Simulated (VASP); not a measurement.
# Y2H2C (P-3m1) in VASP: a series of runs

The runs below take Y2H2C through single point, with PBEsol.

Program: VASP 6.6.1. These are calculated values, not measurements. Logs are shortened: lines on timing, memory, paths and dates and some standing lists are left out, and cuts for length are marked.

**1. Starting point**

Symmetry: P-3m1, No. 164, trigonal system. The conventional cell has a = 3.729 Å, b = 3.729 Å, c = 5.997 Å, α = 90.00°, β = 90.00°, γ = 120.00°. Around Y (site symmetry 3m) lie 4 H at 2.28 to 2.37 Å and 3 C at 2.55 Å. H (site symmetry 3m) has 4 Y at 2.28 to 2.37 Å and 3 H at 2.51 Å as nearest neighbours. Around C (site symmetry -3m) lie 6 Y at 2.55 Å.

**2. Single point, PBEsol**

INCAR reads:

```
PREC = Accurate
ENCUT = 520
EDIFF = 1E-7
ISMEAR = -1
SIGMA = 0.15
LREAL = F
LASPH = T
NELM = 60
ALGO = Normal
ISIF = 2
LWAVE = F
LCHARG = F
GGA = PS
NBANDS = 22
```

KPOINTS reads:

```
Automatic mesh
0
Gamma
  11 11 6
```

POSCAR reads:

```
Y2H2C
1.0
    3.7287120000      0.0000000000      0.0000000000
   -1.8643560000      3.2291588400      0.0000000000
    0.0000000000      0.0000000000      5.9973000000
Y H C
2 2 1
Direct
    0.3333333333      0.6666666667      0.2265000000
    0.6666666667      0.3333333333      0.7735000000
    0.3333333333      0.6666666667      0.6070000000
    0.6666666667      0.3333333333      0.3930000000
    0.0000000000      0.0000000000      0.0000000000
```

Potentials or basis: VASP PAW PBE potentials, release 64 (Y_sv, H, C).

Launch:

```bash
cat potpaw_PBE.64/Y_sv/POTCAR potpaw_PBE.64/H/POTCAR potpaw_PBE.64/C/POTCAR > POTCAR
mpirun -np 1 vasp_std > vasp.out
```

OUTCAR:

```text
PREC = Accurate
   ENCUT = 520
   EDIFF = 1E-7
   ISMEAR = -1
   LREAL = F
   LASPH = T
   NELM = 60
   ISIF = 2
   GGA = PS

 ion  position               nearest neighbor table
   1  0.333  0.667  0.227-   3 2.28   4 2.37   4 2.37   4 2.37   5 2.55   5 2.55   5 2.55   2 3.47
                             2 3.47   2 3.47   2 3.92   2 3.92   2 3.92
   2  0.667  0.333  0.773-   4 2.28   3 2.37   3 2.37   3 2.37   5 2.55   5 2.55   5 2.55   1 3.47
                             1 3.47   1 3.47   1 3.92   1 3.92   1 3.92
   3  0.333  0.667  0.607-   1 2.28   2 2.37   2 2.37   2 2.37
   4  0.667  0.333  0.393-   2 2.28   1 2.37   1 2.37   1 2.37
   5  0.000  0.000  0.000-   1 2.55   2 2.55   2 2.55   1 2.55   2 2.55   1 2.55

  LATTYP: Found a hexagonal cell.
 ALAT       =     3.7287120000
 C/A-ratio  =     1.6084106254

  Lattice vectors:

 A1 = (   3.7287120000,   0.0000000000,   0.0000000000)
 A2 = (  -1.8643560000,   3.2291588400,   0.0000000000)
 A3 = (   0.0000000000,   0.0000000000,   5.9973000000)

Analysis of symmetry for initial positions (statically):
=====================================================================
 Subroutine PRICEL returns:
 Original cell was already a primitive cell.

 Routine SETGRP: Setting up the symmetry group for a
 hexagonal supercell.

 Subroutine GETGRP returns: Found 12 space group operations
 (whereof 12 operations were pure point group operations)
 out of a pool of 24 trial point group operations.

The static configuration has the point symmetry D_3d.

Analysis of symmetry for dynamics (positions and initial velocities):
=====================================================================
 Subroutine PRICEL returns:
 Original cell was already a primitive cell.

 Routine SETGRP: Setting up the symmetry group for a
 hexagonal supercell.

 Subroutine GETGRP returns: Found 12 space group operations
 (whereof 12 operations were pure point group operations)
 out of a pool of 24 trial point group operations.

The dynamic configuration has the point symmetry D_3d.

 Subroutine INISYM returns: Found 12 space group operations
 (whereof 12 operations are pure point group operations),
 and found     1 'primitive' translations

----------------------------------------------------------------------------------------

                                     Primitive cell

  volume of cell :      72.2111

  direct lattice vectors                    reciprocal lattice vectors
     3.728712000  0.000000000  0.000000000     0.268189123  0.154839085  0.000000000
    -1.864356000  3.229158840  0.000000000     0.000000000  0.309678170  0.000000000
     0.000000000  0.000000000  5.997300000     0.000000000  0.000000000  0.166741700

  length of vectors
     3.728712000  3.728711588  5.997300000     0.309678136  0.309678170  0.166741700

  position of ions in fractional coordinates (direct lattice)
     0.333333333  0.666666667  0.226500000
     0.666666667  0.333333333  0.773500000
     0.333333333  0.666666667  0.607000000
     0.666666667  0.333333333  0.393000000
     0.000000000  0.000000000  0.000000000

  ion indices of the primitive-cell ions
   primitive index   ion index
                 1           1
                 2           2
                 3           3
                 4           4
                 5           5

----------------------------------------------------------------------------------------

 KPOINTS: Automatic mesh

Automatic generation of k-mesh.
 Grid dimensions read from file:
 generate k-points for:   11   11    6

 Generating k-lattice:

  Cartesian coordinates                     Fractional coordinates (reciprocal lattice)
     0.024380829  0.014076280  0.000000000     0.090909091  0.000000000  0.000000000
     0.000000000  0.028152561  0.000000000     0.000000000  0.090909091  0.000000000
     0.000000000  0.000000000  0.027790283     0.000000000  0.000000000  0.166666667

  Length of vectors
     0.028152558  0.028152561  0.027790283

  Shift w.r.t. Gamma in fractional coordinates (k-lattice)
     0.000000000  0.000000000  0.000000000

 Subroutine IBZKPT returns following result:
 ===========================================

 Found     84 irreducible k-points:

 Following reciprocal coordinates:
            Coordinates               Weight
  0.000000  0.000000  0.000000      1.000000
  0.090909 -0.000000  0.000000      6.000000
  0.181818 -0.000000  0.000000      6.000000
  0.272727 -0.000000  0.000000      6.000000
  0.363636  0.000000  0.000000      6.000000
  0.454545 -0.000000  0.000000      6.000000
[... 16 lines left out ...]
  0.000000  0.272727  0.166667      6.000000
  0.363636  0.000000  0.166667      6.000000
 [... further k-points ...]
   k-points           NKPTS =     84   k-points in BZ     NKDIM =     84   number of bands    NBANDS=     22
   number of dos      NEDOS =    301   number of ions     NIONS =      5
   total plane-waves  NPLWV =  37632
   dimension x,y,z NGX =    28 NGY =   28 NGZ =   48
   dimension x,y,z NGXF=    56 NGYF=   56 NGZF=   96
   ions per type =               2   2   1
   NGX,Y,Z   is equivalent  to a cutoff of  12.48, 12.48, 13.31 a.u.
   NGXF,Y,Z  is equivalent  to a cutoff of  24.97, 24.97, 26.61 a.u.
 SYSTEM =  unknown system
   PREC   = accura    normal or accurate (medium, high low for compatibility)
   ISTART =      0    job   : 0-new  1-cont  2-samecut
   ICHARG =      2    charge: 1-file 2-atom 10-const
   ISPIN  =      1    spin polarized calculation?
   LNONCOLLINEAR =      F non collinear calculations
   LSORBIT =      F    spin-orbit coupling
   LASPH  =      T    aspherical Exc in radial PAW
   ENCUT  =  520.0 eV  38.22 Ry    6.18 a.u.   6.93  6.93 11.15*2*pi/ulx,y,z
   NELM   =     60;   NELMIN=  2; NELMDL= -5     # of ELM steps
   EDIFF  = 0.1E-06   stopping-criterion for ELM
   LREAL  =      F    real-space projection
   EDIFFG = 0.1E-05   stopping-criterion for IOM
   NSW    =      0    number of steps for IOM
   IBRION =     -1    ionic relax: 0-MD 1-quasi-New 2-CG
   NFREE  =      0    steps in history (QN), initial steepest desc. (CG)
   ISIF   =      2    stress and relaxation
   ISYM   =      2    0-nonsym 1-usesym 2-fastsym
   POTIM  = 0.5000    time-step for ionic-motion
   TEBEG  =    0.0;   TEEND  =   0.0 temperature during run
   PSTRESS=    0.0 pullay stress
   NELECT =      28.0000    total number of electrons
   NUPDOWN=      -1.0000    fix difference up-down
   EMIN   =  10.00;   EMAX   =-10.00  energy-range for DOS
   EFERMI =   0.00;   METHOD = LEGACY
   ISMEAR =    -1;   SIGMA  =   0.15  broadening in eV -4-tet -1-fermi 0-gaus
   EFERMI_NEDOS =   21; number of points for ismear=-14 and -15
   IALGO  =     38    algorithm
   IMIX   =      4    mixing-type and parameters
     AMIX     =   0.40;   BMIX     =  1.00
     AMIX_MAG =   1.60;   BMIX_MAG =  1.00
  volume/ion in A,a.u.               =      14.44        97.46
  Fermi-wavevector in a.u.,A,eV,Ry     =   1.193785  2.255927 19.389975  1.425123
  Thomas-Fermi vector in A             =   2.329791
   LORBIT       =      0    0 simple, 1 ext, 2 COOP (PROOUT), +10 PAW based schemes
   GGA     = PS    functional components
   LHFCALC =     F    Hartree Fock is set to
   AEXX    =    0.0000 exact exchange contribution
   IVDW    =     0    specifies the selected vdW correction
   LEPSILON=     F    determine dielectric tensor
   LRPA    =     F    only Hartree local field effects (RPA)
 non-spin polarized calculation
  energy-cutoff  :      520.00
  volume of cell :       72.21
 maximum number of plane-waves:      1959
   NGX = 13   NGY = 13   NGZ = 23

 number of electron      28.0000000 magnetization

 Free energy of the ion-electron system (eV)
  ---------------------------------------------------
  ext. energy  EPLUGINS =         0.00000000
  ---------------------------------------------------
  free energy    TOTEN  =       -32.71202224 eV

  energy without entropy =      -32.63759505  energy(sigma->0) =      -32.67480864

 E-fermi :   2.7140     XC(G=0): -10.1685

 val. band max:        2.6703013924   @ k =   0.4545  -0.0000   0.0000
 cond. band min:       2.7169172059   @ k =   0.0909  -0.0000   0.1667
 fundamental gap:      0.0466158135
 Fermi energy:         2.7139826780

 k-point     1 :       0.0000    0.0000    0.0000
  band No.  band energies     occupation
      1     -38.7538      2.00000
      2     -38.6891      2.00000
      3     -19.1297      2.00000
      4     -18.6425      2.00000
      5     -18.6425      2.00000
      6     -18.5687      2.00000
[... 14 lines left out ...]
     21       7.1207      0.00000
     22       8.2295      0.00000

 k-point     2 :       0.0909   -0.0000    0.0000
  band No.  band energies     occupation
      1     -38.7502      2.00000
      2     -38.6880      2.00000
      3     -19.1158      2.00000
      4     -18.6765      2.00000
      5     -18.6535      2.00000
      6     -18.5979      2.00000
[... 14 lines left out ...]
     21       7.4520      0.00000
     22       8.6385      0.00000

 k-point     3 :       0.1818   -0.0000    0.0000
  band No.  band energies     occupation
      1     -38.7406      2.00000
      2     -38.6850      2.00000
      3     -19.0775      2.00000
      4     -18.7630      2.00000
      5     -18.6807      2.00000
      6     -18.6723      2.00000
[... 14 lines left out ...]
     21       8.1469      0.00000
     22       8.7435      0.00000
[... 476 lines left out ...]
 k-point    23 :       0.0000    0.2727    0.1667
  band No.  band energies     occupation
      1     -38.7253      2.00000
      2     -38.6837      2.00000
      3     -19.0331      2.00000
      4     -18.8456      2.00000
      5     -18.7768      2.00000
      6     -18.7082      2.00000
[... 14 lines left out ...]
     21       8.4635      0.00000
     22       9.0830      0.00000

 k-point    24 :       0.3636    0.0000    0.1667
  band No.  band energies     occupation
      1     -38.7120      2.00000
      2     -38.6817      2.00000
      3     -18.9958      2.00000
      4     -18.9881      2.00000
      5     -18.7937      2.00000
      6     -18.7377      2.00000
[... 14 lines left out ...]
     21       8.2255      0.00000
     22       9.2310      0.00000

 [... further k-points ...]
[... 5 lines left out ...]
  --------------------------------------------------------------------------------------
  -------------------------------------------------------------------------------------
  Total       -3.2920516     -3.2920506     -2.0442985      0.0000000      0.0000000      0.0000000
  in kB      -73.0420906    -73.0420691    -45.3576837      0.0000000      0.0000000      0.0000000
  external PRESSURE =     -63.8139478 kB  Pullay stress =       0.0000000 kB

 VOLUME and BASIS-vectors are now :
 -----------------------------------------------------------------------------
  energy-cutoff  :      520.00
  volume of cell :       72.21
      direct lattice vectors                 reciprocal lattice vectors
     3.728712000  0.000000000  0.000000000     0.268189123  0.154839085  0.000000000
    -1.864356000  3.229158840  0.000000000     0.000000000  0.309678170  0.000000000
     0.000000000  0.000000000  5.997300000     0.000000000  0.000000000  0.166741700

 POSITION                                       TOTAL-FORCE (eV/Angst)
 -----------------------------------------------------------------------------------
     -0.00000      2.15277      1.35839        -0.000000     -0.000000     -0.241097
      1.86436      1.07639      4.63891         0.000000      0.000000      0.241097
     -0.00000      2.15277      3.64036         0.000000     -0.000000      0.133801
      1.86436      1.07639      2.35694         0.000000      0.000000     -0.133801
      0.00000      0.00000      0.00000        -0.000000      0.000000     -0.000000
 -----------------------------------------------------------------------------------
    total drift:                                0.000000     -0.000000      0.000000

  FREE ENERGIE OF THE ION-ELECTRON SYSTEM (eV)
  ---------------------------------------------------
  free  energy   TOTEN  =       -32.7120222351 eV

  energy  without entropy=      -32.6375950519  energy(sigma->0) =      -32.67480864
```

Run time: 2.4 min. Hardware: 1 thread of Intel Xeon Platinum 8259CL at 2.50GHz (Skylake/Cascade Lake), shared host; peak memory 0.29 GiB.

What came out:

* Free energy: -32.7120 eV
* Pressure: -6.4 GPa
* Largest force: 0.241 eV/Å
* Band gap on the k mesh: none (metal or under the smearing width)

Forces in eV/Å, atoms in the order of the input:
```
Y    0.000  0.000 -0.241
Y    0.000  0.000  0.241
H    0.000  0.000  0.134
H    0.000  0.000 -0.134
C    0.000  0.000  0.000
```

Caveat: the PAW data sets were made with another functional, which shifts forces and pressure a little.

**3. Single point, PBEsol**

This run uses another cell than the first one, of 14.73 Å³/atom, 1.020 times its volume.

INCAR reads:

```
SYSTEM = Y2H2C
PREC = Accurate
ENCUT = 520
EDIFF = 1E-7
ISMEAR = -1
SIGMA = 0.15
LREAL = .False.
LASPH = .True.
NELM = 60
ALGO = Normal
ISIF = 2
LWAVE = .False.
LCHARG = .False.
GGA = PS
NBANDS = 22
```

KPOINTS reads:

```
Automatic mesh
0
Gamma
  11 11 6
  0 0 0
```

POSCAR, as its differences from that of step 2:

```diff
@@ -2,4 +2,4 @@
 1.0
-    3.7287120000      0.0000000000      0.0000000000
-   -1.8643560000      3.2291588400      0.0000000000
+    3.7652680000      0.0000000000      0.0000000000
+   -1.8826340000      3.2608172600      0.0000000000
     0.0000000000      0.0000000000      5.9973000000
```

Potentials or basis: VASP PAW PBE potentials, release 64 (Y_sv, H, C).

Launch:

```bash
cat potpaw_PBE.64/Y_sv/POTCAR potpaw_PBE.64/H/POTCAR potpaw_PBE.64/C/POTCAR > POTCAR
mpirun -np 1 vasp_std > vasp.out
```

Wall time 2.3 min (1 thread of Intel Xeon Platinum 8259CL at 2.50GHz (Skylake/Cascade Lake), shared host); peak memory 0.29 GiB.

The run converged. Its results:

```yaml
Free_energy: -32.6389 eV
Pressure: -7.9 GPa
Largest_force: 0.293 eV/Å
Band_gap_on_the_k_mesh: none (metal or under the smearing width)
```

Forces on the atoms (eV/Å):
```
Y    0.000  0.000 -0.293
Y    0.000  0.000  0.293
H    0.000  0.000  0.143
H    0.000  0.000 -0.143
C    0.000  0.000  0.000
```

Stress tensor (GPa, compression positive):
```
-9.24  0.00  0.00
 0.00 -9.24  0.00
 0.00  0.00 -5.32
```

Levels at points of the mesh, in eV from the Fermi level:
```tsv
k point	band 12	band 13	band 14	band 15	band 16	band 17
(0.00, 0.00, 0.00)	-0.66	-0.66	0.80	2.64	2.79	2.79
(0.00, 0.00, 0.50)	-1.26	-0.75	-0.75	2.34	2.34	3.93
```

Caveat: the PAW data sets were made with another functional, which shifts forces and pressure a little.
